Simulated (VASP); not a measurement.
# SiC2N4 (Pn-3m) in VASP: notebook

Runs on SiC2N4. Level: PBEsol. Tasks: single point.

Everything below comes from runs of VASP 6.6.1. Logs are shortened: lines on timing, memory, paths and dates and some standing lists are left out, and cuts for length are marked.

**1. The cell of the first run**

It takes space group Pn-3m (No. 224, cubic). The conventional cell has a = 6.684 Å, b = 6.684 Å, c = 6.684 Å, α = 90.00°, β = 90.00°, γ = 90.00°. Si (site symmetry -43m) has 4 N at 1.69 Å within 2.2 Å. Within 1.6 Å of C (site symmetry -3m) lie 2 N at 1.21 Å. Within 1.6 Å of N (site symmetry 3m) lie 1 C at 1.21 Å.

**2. Single point, PBEsol**

The input, INCAR:

```
PREC     = Accurate       # precision mode
ENCUT    = 1330           # plane-wave cutoff, eV
EDIFF    = 1E-6           # SCF threshold, eV
ISMEAR   = 0              # smearing method
SIGMA    = 0.02           # smearing width, eV
LREAL    = F              # projectors in reciprocal space
LASPH    = T              # aspherical terms in the spheres
NELM     = 120            # most SCF steps
ALGO     = Normal         # electronic algorithm
ISIF     = 2              # what is computed and relaxed
LWAVE    = F              # write WAVECAR
LCHARG   = F              # write CHGCAR
GGA      = PS             # functional
NBANDS   = 45             # bands
GGA_COMPAT= F
```

The input, KPOINTS:

```
Automatic mesh
0
Gamma
  4 4 4
```

The input, POSCAR:

```
SiC2N4
1.0
    6.6843780000      0.0000000000      0.0000000000
    0.0000000000      6.6843780000      0.0000000000
    0.0000000000      0.0000000000      6.6843780000
Si C N
2 4 8
Direct
    0.5000000000      0.5000000000      0.5000000000
    0.0000000000      0.0000000000      0.0000000000
    0.7500000000      0.2500000000      0.2500000000
    0.2500000000      0.2500000000      0.7500000000
    0.7500000000      0.7500000000      0.7500000000
    0.2500000000      0.7500000000      0.2500000000
    0.1455410000      0.8544590000      0.1455410000
    0.6455410000      0.6455410000      0.6455410000
    0.8544590000      0.8544590000      0.8544590000
    0.3544590000      0.6455410000      0.3544590000
    0.3544590000      0.3544590000      0.6455410000
    0.6455410000      0.3544590000      0.3544590000
    0.1455410000      0.1455410000      0.8544590000
    0.8544590000      0.1455410000      0.1455410000
```

Potentials or basis: VASP PAW PBE potentials, release 64 (Si, C_h, N_h).

Command:

```sh
$ cat potpaw_PBE.64/Si/POTCAR potpaw_PBE.64/C_h/POTCAR potpaw_PBE.64/N_h/POTCAR > POTCAR
$ mpirun -np 1 vasp_std > vasp.out
```

OUTCAR:

```text
PREC = Accurate
   ENCUT = 1330
   EDIFF = 1E-6
   ISMEAR = 0
   LREAL = F
   LASPH = T
   NELM = 120
   ISIF = 2
   GGA = PS

 ion  position               nearest neighbor table
   1  0.500  0.500  0.500-   8 1.69  10 1.69  11 1.69  12 1.69
   2  0.000  0.000  0.000-   7 1.69   9 1.69  13 1.69  14 1.69
   3  0.750  0.250  0.250-  12 1.21  14 1.21
   4  0.250  0.250  0.750-  11 1.21  13 1.21
   5  0.750  0.750  0.750-   8 1.21   9 1.21
   6  0.250  0.750  0.250-   7 1.21  10 1.21
   7  0.146  0.854  0.146-   6 1.21   2 1.69
   8  0.646  0.646  0.646-   5 1.21   1 1.69
   9  0.854  0.854  0.854-   5 1.21   2 1.69
  10  0.354  0.646  0.354-   6 1.21   1 1.69
  11  0.354  0.354  0.646-   4 1.21   1 1.69
  12  0.646  0.354  0.354-   3 1.21   1 1.69
  13  0.146  0.146  0.854-   4 1.21   2 1.69
  14  0.854  0.146  0.146-   3 1.21   2 1.69

  LATTYP: Found a simple cubic cell.
 ALAT       =     6.6843780000

  Lattice vectors:

 A1 = (   6.6843780000,   0.0000000000,   0.0000000000)
 A2 = (   0.0000000000,   6.6843780000,   0.0000000000)
 A3 = (   0.0000000000,   0.0000000000,   6.6843780000)

Analysis of symmetry for initial positions (statically):
=====================================================================
 Subroutine PRICEL returns:
 Original cell was already a primitive cell.

 Routine SETGRP: Setting up the symmetry group for a
 simple cubic supercell.

 Subroutine GETGRP returns: Found 48 space group operations
 (whereof 24 operations were pure point group operations)
 out of a pool of 48 trial point group operations.

The static configuration has the point symmetry T_d .
 The point group associated with its full space group is O_h .

Analysis of symmetry for dynamics (positions and initial velocities):
=====================================================================
 Subroutine PRICEL returns:
 Original cell was already a primitive cell.

 Routine SETGRP: Setting up the symmetry group for a
 simple cubic supercell.

 Subroutine GETGRP returns: Found 48 space group operations
 (whereof 24 operations were pure point group operations)
 out of a pool of 48 trial point group operations.

The dynamic configuration has the point symmetry T_d .
 The point group associated with its full space group is O_h .

 Subroutine INISYM returns: Found 48 space group operations
 (whereof 24 operations are pure point group operations),
 and found     1 'primitive' translations

----------------------------------------------------------------------------------------

                                     Primitive cell

  volume of cell :     298.6641

  direct lattice vectors                    reciprocal lattice vectors
     6.684378000  0.000000000  0.000000000     0.149602551  0.000000000  0.000000000
     0.000000000  6.684378000  0.000000000     0.000000000  0.149602551  0.000000000
     0.000000000  0.000000000  6.684378000     0.000000000  0.000000000  0.149602551

  length of vectors
     6.684378000  6.684378000  6.684378000     0.149602551  0.149602551  0.149602551

  position of ions in fractional coordinates (direct lattice)
     0.500000000  0.500000000  0.500000000
     0.000000000  0.000000000  0.000000000
     0.750000000  0.250000000  0.250000000
     0.250000000  0.250000000  0.750000000
     0.750000000  0.750000000  0.750000000
     0.250000000  0.750000000  0.250000000
     0.145541000  0.854459000  0.145541000
     0.645541000  0.645541000  0.645541000
     0.854459000  0.854459000  0.854459000
     0.354459000  0.645541000  0.354459000
     0.354459000  0.354459000  0.645541000
     0.645541000  0.354459000  0.354459000
     0.145541000  0.145541000  0.854459000
     0.854459000  0.145541000  0.145541000

  ion indices of the primitive-cell ions
   primitive index   ion index
                 1           1
                 2           2
                 3           3
                 4           4
                 5           5
                 6           6
                 7           7
                 8           8
                 9           9
                10          10
                11          11
                12          12
                13          13
                14          14

----------------------------------------------------------------------------------------

 KPOINTS: Automatic mesh

Automatic generation of k-mesh.
 Grid dimensions read from file:
 generate k-points for:    4    4    4

 Generating k-lattice:

  Cartesian coordinates                     Fractional coordinates (reciprocal lattice)
     0.037400638  0.000000000  0.000000000     0.250000000  0.000000000  0.000000000
     0.000000000  0.037400638  0.000000000     0.000000000  0.250000000  0.000000000
     0.000000000  0.000000000  0.037400638     0.000000000  0.000000000  0.250000000

  Length of vectors
     0.037400638  0.037400638  0.037400638

  Shift w.r.t. Gamma in fractional coordinates (k-lattice)
     0.000000000  0.000000000  0.000000000

 Subroutine IBZKPT returns following result:
 ===========================================

 Found     10 irreducible k-points:

 Following reciprocal coordinates:
            Coordinates               Weight
  0.000000  0.000000  0.000000      1.000000
  0.250000  0.000000  0.000000      6.000000
  0.500000  0.000000  0.000000      3.000000
  0.250000  0.250000  0.000000     12.000000
  0.500000  0.250000  0.000000     12.000000
  0.500000  0.500000  0.000000      3.000000
  0.250000  0.250000  0.250000      8.000000
  0.500000  0.250000  0.250000     12.000000
  0.500000  0.500000  0.250000      6.000000
  0.500000  0.500000  0.500000      1.000000
   k-points           NKPTS =     10   k-points in BZ     NKDIM =     10   number of bands    NBANDS=     45
   number of dos      NEDOS =    301   number of ions     NIONS =     14
   total plane-waves  NPLWV = 512000
   dimension x,y,z NGX =    80 NGY =   80 NGZ =   80
   dimension x,y,z NGXF=   160 NGYF=  160 NGZF=  160
   ions per type =               2   4   8
   NGX,Y,Z   is equivalent  to a cutoff of  19.90, 19.90, 19.90 a.u.
   NGXF,Y,Z  is equivalent  to a cutoff of  39.79, 39.79, 39.79 a.u.
 SYSTEM =  unknown system
   PREC   = accura    normal or accurate (medium, high low for compatibility)
   ISTART =      0    job   : 0-new  1-cont  2-samecut
   ICHARG =      2    charge: 1-file 2-atom 10-const
   ISPIN  =      1    spin polarized calculation?
   LNONCOLLINEAR =      F non collinear calculations
   LSORBIT =      F    spin-orbit coupling
   LASPH  =      T    aspherical Exc in radial PAW
   ENCUT  = 1330.0 eV  97.75 Ry    9.89 a.u.  19.88 19.88 19.88*2*pi/ulx,y,z
   NELM   =    120;   NELMIN=  2; NELMDL= -5     # of ELM steps
   EDIFF  = 0.1E-05   stopping-criterion for ELM
   LREAL  =      F    real-space projection
   EDIFFG = 0.1E-04   stopping-criterion for IOM
   NSW    =      0    number of steps for IOM
   IBRION =     -1    ionic relax: 0-MD 1-quasi-New 2-CG
   NFREE  =      0    steps in history (QN), initial steepest desc. (CG)
   ISIF   =      2    stress and relaxation
   ISYM   =      2    0-nonsym 1-usesym 2-fastsym
   POTIM  = 0.5000    time-step for ionic-motion
   TEBEG  =    0.0;   TEEND  =   0.0 temperature during run
   PSTRESS=    0.0 pullay stress
   NELECT =      64.0000    total number of electrons
   NUPDOWN=      -1.0000    fix difference up-down
   EMIN   =  10.00;   EMAX   =-10.00  energy-range for DOS
   EFERMI =   0.00;   METHOD = LEGACY
   ISMEAR =     0;   SIGMA  =   0.02  broadening in eV -4-tet -1-fermi 0-gaus
   EFERMI_NEDOS =   21; number of points for ismear=-14 and -15
   IALGO  =     38    algorithm
   IMIX   =      4    mixing-type and parameters
     AMIX     =   0.40;   BMIX     =  1.00
     AMIX_MAG =   1.60;   BMIX_MAG =  1.00
  volume/ion in A,a.u.               =      21.33       143.96
  Fermi-wavevector in a.u.,A,eV,Ry     =   0.979656  1.851282 13.057876  0.959727
  Thomas-Fermi vector in A             =   2.110526
   LORBIT       =      0    0 simple, 1 ext, 2 COOP (PROOUT), +10 PAW based schemes
   GGA     = PS    functional components
   LHFCALC =     F    Hartree Fock is set to
   AEXX    =    0.0000 exact exchange contribution
   IVDW    =     0    specifies the selected vdW correction
   LEPSILON=     F    determine dielectric tensor
   LRPA    =     F    only Hartree local field effects (RPA)
 non-spin polarized calculation
 Gauss-broadening in eV      SIGMA  =   0.02
  energy-cutoff  :     1330.00
  volume of cell :      298.66
 maximum number of plane-waves:     32987
 NGX is ok and might be reduce to    80
   NGX = 39   NGY = 39   NGZ = 39

 number of electron      64.0000000 magnetization

 Free energy of the ion-electron system (eV)
  ---------------------------------------------------
  ext. energy  EPLUGINS =         0.00000000
  ---------------------------------------------------
  free energy    TOTEN  =      -121.97490349 eV

  energy without entropy =     -121.97490349  energy(sigma->0) =     -121.97490349

 E-fermi :  -1.4246     XC(G=0):  -6.3513

 val. band max:       -1.5196729084   @ k =   0.0000   0.0000   0.0000
 cond. band min:       2.6863953153   @ k =   0.2500   0.2500   0.2500
 fundamental gap:      4.2060682237
 Fermi energy:        -1.4246372846

 k-point     1 :       0.0000    0.0000    0.0000
  band No.  band energies     occupation
      1     -19.7300      2.00000
      2     -19.3260      2.00000
      3     -19.3260      2.00000
      4     -19.3260      2.00000
      5     -18.3140      2.00000
      6     -17.5491      2.00000
[... 36 lines left out ...]
     43       6.1248      0.00000
     44       6.1248      0.00000
[... 381 lines left out ...]
      3     -19.3302      2.00000
      4     -19.3302      2.00000
      5     -18.3173      2.00000
      6     -17.5488      2.00000
[... 36 lines left out ...]
     43       5.9505      0.00000
     44       5.9915      0.00000
 [bands above 44 left out]

------------------------ aborting loop because EDIFF is reached ----------------------------------------

  FORCE on cell =-STRESS in cart. coord.  units (eV):
  Direction    XX          YY          ZZ          XY          YZ          ZX
  --------------------------------------------------------------------------------------
  -------------------------------------------------------------------------------------
  Total       -1.5319343     -1.5319343     -1.5319343     -0.0000000      0.0000000     -0.0000000
  in kB       -8.2180299     -8.2180299     -8.2180299     -0.0000000      0.0000000     -0.0000000
  external PRESSURE =      -8.2180299 kB  Pullay stress =       0.0000000 kB

 VOLUME and BASIS-vectors are now :
 -----------------------------------------------------------------------------
  energy-cutoff  :     1330.00
  volume of cell :      298.66
      direct lattice vectors                 reciprocal lattice vectors
     6.684378000  0.000000000  0.000000000     0.149602551  0.000000000  0.000000000
     0.000000000  6.684378000  0.000000000     0.000000000  0.149602551  0.000000000
     0.000000000  0.000000000  6.684378000     0.000000000  0.000000000  0.149602551

 POSITION                                       TOTAL-FORCE (eV/Angst)
 -----------------------------------------------------------------------------------
      3.34219      3.34219      3.34219        -0.000000      0.000000      0.000000
      0.00000      0.00000      0.00000        -0.000000      0.000000     -0.000000
      5.01328      1.67109      1.67109        -0.000000      0.000000     -0.000000
      1.67109      1.67109      5.01328        -0.000000      0.000000     -0.000000
      5.01328      5.01328      5.01328        -0.000000      0.000000      0.000000
      1.67109      5.01328      1.67109        -0.000000      0.000000      0.000000
      0.97285      5.71153      0.97285         0.056716     -0.056716      0.056716
      4.31504      4.31504      4.31504         0.056716      0.056716      0.056716
      5.71153      5.71153      5.71153        -0.056716     -0.056716     -0.056716
      2.36934      4.31504      2.36934        -0.056716      0.056716     -0.056716
      2.36934      2.36934      4.31504        -0.056716     -0.056716      0.056716
      4.31504      2.36934      2.36934         0.056716     -0.056716     -0.056716
      0.97285      0.97285      5.71153         0.056716      0.056716     -0.056716
      5.71153      0.97285      0.97285        -0.056716      0.056716      0.056716
 -----------------------------------------------------------------------------------
    total drift:                               -0.000000     -0.000000      0.000000

  FREE ENERGIE OF THE ION-ELECTRON SYSTEM (eV)
  ---------------------------------------------------
  free  energy   TOTEN  =      -121.9749034945 eV

  energy  without entropy=     -121.9749034945  energy(sigma->0) =     -121.97490349
```

Run time: 11 min. Hardware: 1 thread of Intel Xeon Platinum 8259CL at 2.50GHz (Skylake/Cascade Lake), shared host; peak memory 1.2 GiB.

What came out:

```yaml
Free_energy: -121.9749 eV
Pressure: -0.8 GPa
Largest_force: 0.098 eV/Å
Band_gap_on_the_k_mesh: 4.21 eV (least direct gap 4.22 eV)
```

Forces on the atoms (eV/Å):
```
Si   0.000  0.000  0.000
Si   0.000  0.000  0.000
C    0.000  0.000  0.000
C    0.000  0.000  0.000
C    0.000  0.000  0.000
C    0.000  0.000  0.000
N    0.057 -0.057  0.057
N    0.057  0.057  0.057
N   -0.057 -0.057 -0.057
N   -0.057  0.057 -0.057
N   -0.057 -0.057  0.057
N    0.057 -0.057 -0.057
N    0.057  0.057 -0.057
N   -0.057  0.057  0.057
```

Caveat: the PAW data sets were made with another functional, which shifts forces and pressure a little.

**3. Single point, PBEsol (18.64 Å³/atom)**

This run uses another cell than the first one, of 18.64 Å³/atom.

The input, INCAR:

```
SYSTEM = SiC2N4
ALGO = Normal
EDIFF = 1E-6
ENCUT = 1330
GGA = PS
GGA_COMPAT = .FALSE.
ISIF = 2
ISMEAR = 0
LASPH = .TRUE.
LCHARG = .TRUE.
LELF = .TRUE.
LREAL = .FALSE.
LVHAR = .TRUE.
LWAVE = .FALSE.
NBANDS = 45
NELM = 120
PREC = Accurate
SIGMA = 0.02
```

The input, KPOINTS:

```
k-points
0
G
  4 4 4
  0 0 0
```

The input, POSCAR:

```
SiC2N4
1.0
    6.3908307240      0.0000000000      0.0000000000
    0.0000000000      6.3908307240      0.0000000000
    0.0000000000      0.0000000000      6.3908307240
Si C N
2 4 8
Direct
    0.5000000000      0.5000000000      0.5000000000
    0.0000000000      0.0000000000      0.0000000000
    0.7500000000      0.2500000000      0.2500000000
    0.2500000000      0.2500000000      0.7500000000
    0.7500000000      0.7500000000      0.7500000000
    0.2500000000      0.7500000000      0.2500000000
    0.1440911275      0.8559088725      0.1440911275
    0.6440911275      0.6440911275      0.6440911275
    0.8559088725      0.8559088725      0.8559088725
    0.3559088725      0.6440911275      0.3559088725
    0.3559088725      0.3559088725      0.6440911275
    0.6440911275      0.3559088725      0.3559088725
    0.1440911275      0.1440911275      0.8559088725
    0.8559088725      0.1440911275      0.1440911275
```

Potentials or basis: VASP PAW PBE potentials, release 64 (Si, C_h, N_h).

Command:

```sh
$ cat potpaw_PBE.64/Si/POTCAR potpaw_PBE.64/C_h/POTCAR potpaw_PBE.64/N_h/POTCAR > POTCAR
$ mpirun -np 1 vasp_std > vasp.out
```

Run time: 14 min. Hardware: 1 thread of AMD EPYC 7R43 (Zen 3), shared host; peak memory 1.1 GiB.

Results (log left out):

| Property | Result |
| --- | --- |
| Free energy | -120.2116 eV |
| Pressure | 17.4 GPa |
| Largest force | 0.015 eV/Å |
| Band gap on the k mesh | 4.45 eV |

Forces in eV/Å, atoms in the order of the input:
```
Si   0.000  0.000  0.000
Si   0.000  0.000  0.000
C    0.000  0.000  0.000
C    0.000  0.000  0.000
C    0.000  0.000  0.000
C    0.000  0.000  0.000
N   -0.008  0.008 -0.008
N   -0.008 -0.008 -0.008
N    0.008  0.008  0.008
N    0.008 -0.008  0.008
N    0.008  0.008 -0.008
N   -0.008  0.008  0.008
N   -0.008 -0.008  0.008
N    0.008 -0.008 -0.008
```

Levels at points of the mesh, in eV from the valence-band top:
```csv
k point,band 29,band 30,band 31,band 32,band 33,band 34,band 35,band 36
"(0.00, 0.00, 0.00)",-1.87,0.00,0.00,0.00,4.45,4.63,4.63,4.63
"(0.50, 0.00, 0.00)",-0.96,-0.96,-0.57,-0.57,4.94,4.94,5.35,5.35
"(0.50, 0.50, 0.00)",-0.99,-0.99,-0.58,-0.58,5.01,5.01,5.22,5.22
"(0.50, 0.50, 0.50)",-1.89,-0.03,-0.03,-0.03,4.50,4.50,4.50,5.61
```

Caveat: the cell stands under pressure; the PAW data sets were made with another functional, which shifts forces and pressure a little.

[end of part 1 of 2]
